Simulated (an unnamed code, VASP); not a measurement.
# TiS2: VASP beside the unnamed code

Aim: how closely do two programs agree when they are given the same cell, functional and k mesh? The cell is taken from a series of runs on this material, whose earlier steps may have relaxed, scaled, displaced or heated it; both programs get it as it stands.

Method: plane waves, with VASP 6.6.1 beside it; PBE with D3(BJ), in the unnamed code.

### Step 1. The structure

It takes space group P-3m1 (No. 164, trigonal). The conventional cell has a = 3.361 Å, b = 3.361 Å, c = 5.521 Å, α = 90.00°, β = 90.00°, γ = 120.00°. Nearest to Ti lie 6 S at 2.41 Å. Nearest to S lie 3 Ti at 2.41 Å. Farther neighbours and most contacts between anions are not listed.

Coordinates:

```xyz
3
Lattice="3.3609 0.0000 0.0000 -1.6804 2.9106 0.0000 0.0000 0.0000 5.5209" Properties=species:S:1:pos:R:3 pbc="T T T"
Ti    0.0000    0.0000    0.0000
S     0.0000    1.9404    1.4276
S     1.6804    0.9702    4.0932
```

### Step 2. VASP: zone-centre phonons, PBE with D3(BJ)

Second derivatives magnify differences that forces hide, and they need a tight electronic threshold.

Lines of VASP's logs that name or quote its potential files are left out.

Contents of INCAR:

```
SYSTEM = TiS2
PREC = Accurate
ENCUT = 500
EDIFF = 1E-08
NELM = 120
ISMEAR = 1
SIGMA = 0.15
LREAL = .FALSE.
ALGO = Normal
GGA = PE
IVDW = 12
NBANDS = 18
LASPH = .TRUE.
LORBIT = 11
LWAVE = .FALSE.
LCHARG = .FALSE.
ISIF = 2
IBRION = 6
NFREE = 2
POTIM = 0.015
NSW = 1
GGA_COMPAT = .FALSE.
KPAR = 2
```

Contents of POSCAR:

```
TiS2
1.0
    3.3608889498      0.0000000000      0.0000000000
   -1.6804444749      2.9106152098      0.0000000000
    0.0000000000      0.0000000000      5.5208823614
Ti S
1 2
Direct
    0.0000000000      0.0000000000      0.0000000000
    0.3333333333      0.6666666667      0.2585894020
    0.6666666667      0.3333333333      0.7414105980
```

Contents of KPOINTS:

```
Automatic mesh
0
Gamma
15 15 8
0 0 0
```

The projector-augmented-wave data sets are Ti_sv and S (PBE family, release 64).

The run is started by

```sh
$ mpirun -np 2 vasp_std
```

Numbers of over 12 decimals in the logs are rounded to 6 here.

Output:

```text
[banner, memory and clock lines left out]
running    2 mpi-ranks, on    1 nodes
 distrk:  each k-point on    1 cores,    2 groups
 distr:  one band on    1 cores,    1 groups

 POSCAR found type information on POSCAR TiS
 POSCAR found :  2 types and       3 ions
 LDA part: xc-table for (Slater+PW92), standard interpolation
 POSCAR, INCAR and KPOINTS ok, starting setup
 FFT: planning ... GRIDC
 FFT: planning ... GRID_SOFT
 FFT: planning ... GRID
 WAVECAR not read
 entering main loop
       N       E                     dE             d eps       ncg     rms          rms(c)
DAV:   1     0.208055107961E+03    0.20806E+03   -0.11520E+04  6912   0.132E+03
DAV:   2    -0.202977095625E+01   -0.21008E+03   -0.20443E+03  7252   0.348E+02
DAV:   3    -0.226925313433E+02   -0.20663E+02   -0.20207E+02  9994   0.103E+02
DAV:   4    -0.234539527583E+02   -0.76142E+00   -0.76003E+00  8894   0.187E+01
DAV:   5    -0.234806839466E+02   -0.26731E-01   -0.26724E-01 10410   0.330E+00    0.149E+01
DAV:   6    -0.209552361191E+02    0.25254E+01   -0.30517E+01  8322   0.465E+01    0.108E+01
DAV:   7    -0.201441296441E+02    0.81111E+00   -0.16353E+01  8778   0.303E+01    0.613E+00
DAV:   8    -0.199320489258E+02    0.21208E+00   -0.29452E+00  8088   0.141E+01    0.271E+00
DAV:   9    -0.198761745399E+02    0.55874E-01   -0.40978E-01  8428   0.515E+00    0.673E-01
DAV:  10    -0.198764362223E+02   -0.26168E-03   -0.20187E-02  7972   0.118E+00    0.371E-01
DAV:  11    -0.198782905981E+02   -0.18544E-02   -0.13048E-02 10354   0.842E-01    0.372E-01
DAV:  12    -0.198764454772E+02    0.18451E-02   -0.79299E-03  9494   0.642E-01    0.809E-02
DAV:  13    -0.198764859803E+02   -0.40503E-04   -0.18781E-04  7750   0.107E-01    0.602E-02
DAV:  14    -0.198764587359E+02    0.27244E-04   -0.10296E-04  9262   0.693E-02    0.112E-02
DAV:  15    -0.198764590977E+02   -0.36175E-06   -0.31306E-06  7666   0.140E-02    0.925E-03
DAV:  16    -0.198764582431E+02    0.85455E-06   -0.54732E-06  9034   0.154E-02    0.241E-03
DAV:  17    -0.198764583291E+02   -0.85955E-07   -0.35179E-07  8072   0.506E-03    0.147E-03
DAV:  18    -0.198764583258E+02    0.32387E-08   -0.27703E-08  6490   0.156E-03
   1 F= -.21105485E+02 E0= -.21105813E+02  d E =0.984328E-03
[... from here on, the cycles between the ionic steps are left out ...]
   2 F= -.21105162E+02 E0= -.21105491E+02  d E =0.984886E-03
   3 F= -.21105162E+02 E0= -.21105491E+02  d E =0.984880E-03
   4 F= -.21103829E+02 E0= -.21104153E+02  d E =0.972731E-03
   5 F= -.21103829E+02 E0= -.21104153E+02  d E =0.972717E-03
   6 F= -.21105011E+02 E0= -.21105339E+02  d E =0.984099E-03
   7 F= -.21105011E+02 E0= -.21105339E+02  d E =0.984108E-03
   8 F= -.21104344E+02 E0= -.21104676E+02  d E =0.996549E-03
 Finite differences progress:
  Degree of freedom:   4/  4
  Displacement:        1/  2
  Total:               7/  8
 bond charge predicted
       N       E                     dE             d eps       ncg     rms          rms(c)
DAV:   1    -0.198725453303E+02    0.25359E-02   -0.97697E-01  6912   0.431E+00    0.561E-01
DAV:   2    -0.198757843530E+02   -0.32390E-02   -0.39566E-02  7692   0.130E+00    0.291E-01
DAV:   3    -0.198755899024E+02    0.19445E-03   -0.40730E-03  9178   0.499E-01    0.140E-01
DAV:   4    -0.198754815619E+02    0.10834E-03   -0.77921E-04  8836   0.212E-01    0.121E-01
DAV:   5    -0.198754534662E+02    0.28096E-04   -0.24619E-04  8224   0.109E-01    0.391E-02
DAV:   6    -0.198754552092E+02   -0.17431E-05   -0.21682E-05  7754   0.360E-02    0.154E-02
DAV:   7    -0.198754562242E+02   -0.10150E-05   -0.10230E-06  9340   0.891E-03    0.687E-03
DAV:   8    -0.198754559398E+02    0.28448E-06   -0.18238E-06  7596   0.758E-03    0.180E-03
DAV:   9    -0.198754559773E+02   -0.37508E-07   -0.18556E-07  7654   0.279E-03    0.120E-03
DAV:  10    -0.198754559776E+02   -0.37335E-09   -0.58489E-09  4604   0.596E-04
   9 F= -.21104242E+02 E0= -.21104559E+02  d E =0.949538E-03
 Finite differences progress:
  Degree of freedom:   4/  4
  Displacement:        2/  2
  Total:               8/  8
```

Parts of OUTCAR (step 2):

```text
ion  position               nearest neighbor table
   1  0.000  0.000  0.000-   2 2.41   3 2.41   2 2.41   3 2.41   3 2.41   2 2.41
   2  0.333  0.667  0.259-   1 2.41   1 2.41   1 2.41
   3  0.667  0.333  0.741-   1 2.41   1 2.41   1 2.41

  LATTYP: Found a hexagonal cell.
 ALAT       =     3.3608889498
 C/A-ratio  =     1.6426851478

 Subroutine GETGRP returns: Found 12 space group operations
 (whereof 12 operations were pure point group operations)

The static configuration has the point symmetry D_3d.

 Found    192 irreducible k-points:

   k-points           NKPTS =    192   k-points in BZ     NKDIM =    192   number of bands    NBANDS=     18

   dimension x,y,z NGX =    28 NGY =   28 NGZ =   40
   dimension x,y,z NGXF=    56 NGYF=   56 NGZF=   80

   ENCUT  =  500.0 eV  36.75 Ry    6.06 a.u.   6.13  6.13 10.07*2*pi/ulx,y,z

   NELECT =      24.0000    total number of electrons

 k-points in reciprocal lattice and weights: Automatic mesh
   0.00000000  0.00000000  0.00000000       0.001
   0.06666667  0.00000000  0.00000000       0.003
   0.13333333  0.00000000  0.00000000       0.003
   0.20000000  0.00000000  0.00000000       0.003
   0.26666667  0.00000000  0.00000000       0.003
   0.33333333  0.00000000  0.00000000       0.003
   0.40000000  0.00000000  0.00000000       0.003
   0.46666667  0.00000000  0.00000000       0.003
   0.06666667  0.06666667  0.00000000       0.003
[...]
0.33333333  0.26666667  0.50000000       0.007
   0.33333333  0.33333333  0.50000000       0.001

 Edisp (eV)   -1.22926

 average (electrostatic) potential at core
       1 -75.5085       2 -85.1075       3 -85.0818

 E-fermi :   6.1490

 k-point     1 :       0.0000    0.0000    0.0000
  band No.  band energies     occupation
    ...
      5      -7.8956      2.00000
      6      -5.9860      2.00000
      7       0.4549      2.00000
      8       3.3234      2.00000
      9       3.3234      2.00000
     10       6.2931     -0.04126
     11       6.2931     -0.04126
     12       6.2953     -0.04490
     13       6.6724     -0.00001
     14       6.6724     -0.00001
    ...

 k-point     2 :       0.0667    0.0000    0.0000
  band No.  band energies     occupation
    ...
      7       0.5239      2.00000
      8       3.2205      2.00000
      9       3.3431      2.00000
     10       5.7514      2.00115
     11       5.9621      2.07079
     12       6.2749      0.00108
     13       6.8127     -0.00000
     14       6.9780     -0.00000
     15       7.1636     -0.00000
     16       9.5354      0.00000
    ...

 k-point     3 :       0.1333    0.0000    0.0000
  band No.  band energies     occupation
    ...
      8       2.9647      2.00000
      9       3.3957      2.00000
     10       4.8404      2.00000
     11       5.5191      2.00000
     12       6.1191      1.32955
     13       6.7748     -0.00000
     14       7.3340     -0.00000
     15       7.4160     -0.00000
     16       9.4449      0.00000
     17       9.6098      0.00000
    ...

 Edisp (eV)   -1.22879

  Total       0.09955     0.09955     0.24414     0.00000     0.00000     0.00000
  in kB       2.95332     2.95332     7.24285     0.00000     0.00000     0.00000
  external pressure =        4.38 kB  Pullay stress =        0.00 kB

  energy-cutoff  :      500.00
  volume of cell :       54.01
      direct lattice vectors                 reciprocal lattice vectors
     3.360888950  0.000000000  0.000000000     0.297540328  0.171784988  0.000000000
    -1.680444475  2.910615210  0.000000000     0.000000000  0.343569977  0.000000000
     0.000000000  0.000000000  5.520882361     0.000000000  0.000000000  0.181130467

 POSITION                                       TOTAL-FORCE (eV/Angst)
 -----------------------------------------------------------------------------------
      0.00000      0.00000      0.00000        -0.000000     -0.000000     -0.110764
     -0.00000      1.94041      1.41264        -0.000000     -0.000000      0.163280
      1.68044      0.97021      4.09324         0.000000      0.000000     -0.052516
 -----------------------------------------------------------------------------------
    total drift:                                0.000000      0.000000      0.000100

  FREE ENERGIE OF THE ION-ELECTRON SYSTEM (eV)
  ---------------------------------------------------
  free  energy   TOTEN  =       -21.1042423852 eV

  energy  without entropy=      -21.1051919231  energy(sigma->0) =      -21.10455890

 Eigenvectors and eigenvalues of the dynamical matrix
 ----------------------------------------------------

   1 f  =   11.452607 THz    71.958853 2PiTHz  382.017854 cm-1    47.364156 meV
             X         Y         Z           dx          dy          dz
      0.000000  0.000000  0.000000     0.000000    0.000000   -0.756741
     -0.000000  1.940410  1.427642     0.000000    0.000000    0.462246
      1.680444  0.970205  4.093241    -0.000000   -0.000000    0.462246

   2 f  =   10.267877 THz    64.514972 2PiTHz  342.499499 cm-1    42.464507 meV
             X         Y         Z           dx          dy          dz
      0.000000  0.000000  0.000000     0.000000    0.000000    0.000000
     -0.000000  1.940410  1.427642     0.000000    0.000000    0.707107
      1.680444  0.970205  4.093241    -0.000000   -0.000000   -0.707107

   3 f  =    7.294872 THz    45.835034 2PiTHz  243.330748 cm-1    30.169154 meV
             X         Y         Z           dx          dy          dz
      0.000000  0.000000  0.000000    -0.000000   -0.000000    0.000000
     -0.000000  1.940410  1.427642     0.707107   -0.000001   -0.000000
      1.680444  0.970205  4.093241    -0.707107    0.000001    0.000000

   4 f  =    7.294872 THz    45.835034 2PiTHz  243.330748 cm-1    30.169154 meV
             X         Y         Z           dx          dy          dz
      0.000000  0.000000  0.000000    -0.000000   -0.000000   -0.000000
     -0.000000  1.940410  1.427642     0.000001    0.707107   -0.000000
      1.680444  0.970205  4.093241    -0.000001   -0.707107   -0.000000

   5 f  =    5.060230 THz    31.794364 2PiTHz  168.791112 cm-1    20.927421 meV
             X         Y         Z           dx          dy          dz
      0.000000  0.000000  0.000000     0.756587   -0.000011    0.000000
     -0.000000  1.940410  1.427642    -0.462372    0.000007   -0.000000
      1.680444  0.970205  4.093241    -0.462372    0.000007    0.000000

   6 f  =    5.060230 THz    31.794364 2PiTHz  168.791112 cm-1    20.927421 meV
             X         Y         Z           dx          dy          dz
      0.000000  0.000000  0.000000    -0.000011   -0.756587    0.000000
     -0.000000  1.940410  1.427642     0.000007    0.462372    0.000000
      1.680444  0.970205  4.093241     0.000007    0.462372    0.000000

   7 f/i=    0.000625 THz     0.003928 2PiTHz    0.020855 cm-1     0.002586 meV
             X         Y         Z           dx          dy          dz
      0.000000  0.000000  0.000000    -0.581975   -0.298131   -0.000000
     -0.000000  1.940410  1.427642    -0.476147   -0.243918   -0.000000
      1.680444  0.970205  4.093241    -0.476147   -0.243918   -0.000000

   8 f/i=    0.000625 THz     0.003928 2PiTHz    0.020855 cm-1     0.002586 meV
             X         Y         Z           dx          dy          dz
      0.000000  0.000000  0.000000     0.298131   -0.581975   -0.000000
     -0.000000  1.940410  1.427642     0.243918   -0.476147   -0.000000
      1.680444  0.970205  4.093241     0.243918   -0.476147   -0.000000

   9 f/i=    0.001281 THz     0.008051 2PiTHz    0.042739 cm-1     0.005299 meV
             X         Y         Z           dx          dy          dz
      0.000000  0.000000  0.000000     0.000000   -0.000000    0.653715
     -0.000000  1.940410  1.427642     0.000000   -0.000000    0.535096
      1.680444  0.970205  4.093241     0.000000   -0.000000    0.535096

 ELASTIC MODULI CONTR FROM IONIC RELAXATION (kBar)
 Direction    XX          YY          ZZ          XY          YZ          ZX
 --------------------------------------------------------------------------------
 XX        -391.8433   -273.9408   -618.8560      0.0000    203.4242     -0.0000
 YY        -273.9408   -391.8433   -618.8560     -0.0000   -203.4242      0.0000
 ZZ        -618.8560   -618.8560  -1150.4714      0.0000     -0.0000     -0.0000
 XY           0.0000     -0.0000      0.0000    -58.9512     -0.0000    203.4240
 YZ         203.4242   -203.4242     -0.0000     -0.0000   -701.9600      0.0000
 ZX          -0.0000      0.0000     -0.0000    203.4240      0.0000   -701.9591
 --------------------------------------------------------------------------------

 total charge
# of ion       s       p       d       tot
------------------------------------------
    1        2.193   6.203   1.835  10.231
    2        1.358   2.382   0.000   3.739
    3        1.358   2.382   0.000   3.739
--------------------------------------------------
tot          4.908  10.967   1.835  17.709

[... 3 further parts left out ...]
```

CONTCAR:

```
TiS2
   1.00000000000000
     3.3608889498000001    0.0000000000000000    0.0000000000000000
    -1.6804444749000000    2.9106152098000000    0.0000000000000000
     0.0000000000000000    0.0000000000000000    5.5208823614000000
  Ti              S
     1     2
Direct
     0.0000000000000000    0.0000000000000000    0.0000000000000000
     0.3333333332999970    0.6666666667000030    0.2558724449960103
     0.6666666667000030    0.3333333332999970    0.7414105980000016
```

This run has no spin polarisation, so a moment on Ti, if there is one, isn't seen. The last energy, forces, stress and levels in OUTCAR belong to the last displaced cell, not to the cell of POSCAR.

Levels, forces or a CONTCAR printed for this step are those of its last displaced cell, not of the structure at rest.

(Continued in part 2 of 2.)

[Lines on the potential files, build, host, timing and source positions are cut from VASP's logs without a mark.]

[Logs are printed without paths, hosts, clocks, repeated set-up lines and the standing remarks that a program may print on its own settings, such as how far it seeks lower states.]

[Hosts, paths, dates, database ids (printed as entryN), source tags and the programs' standing remarks are cut or masked in the printed files.]

[VASP runs that did not converge can be left out without a line of their own.]
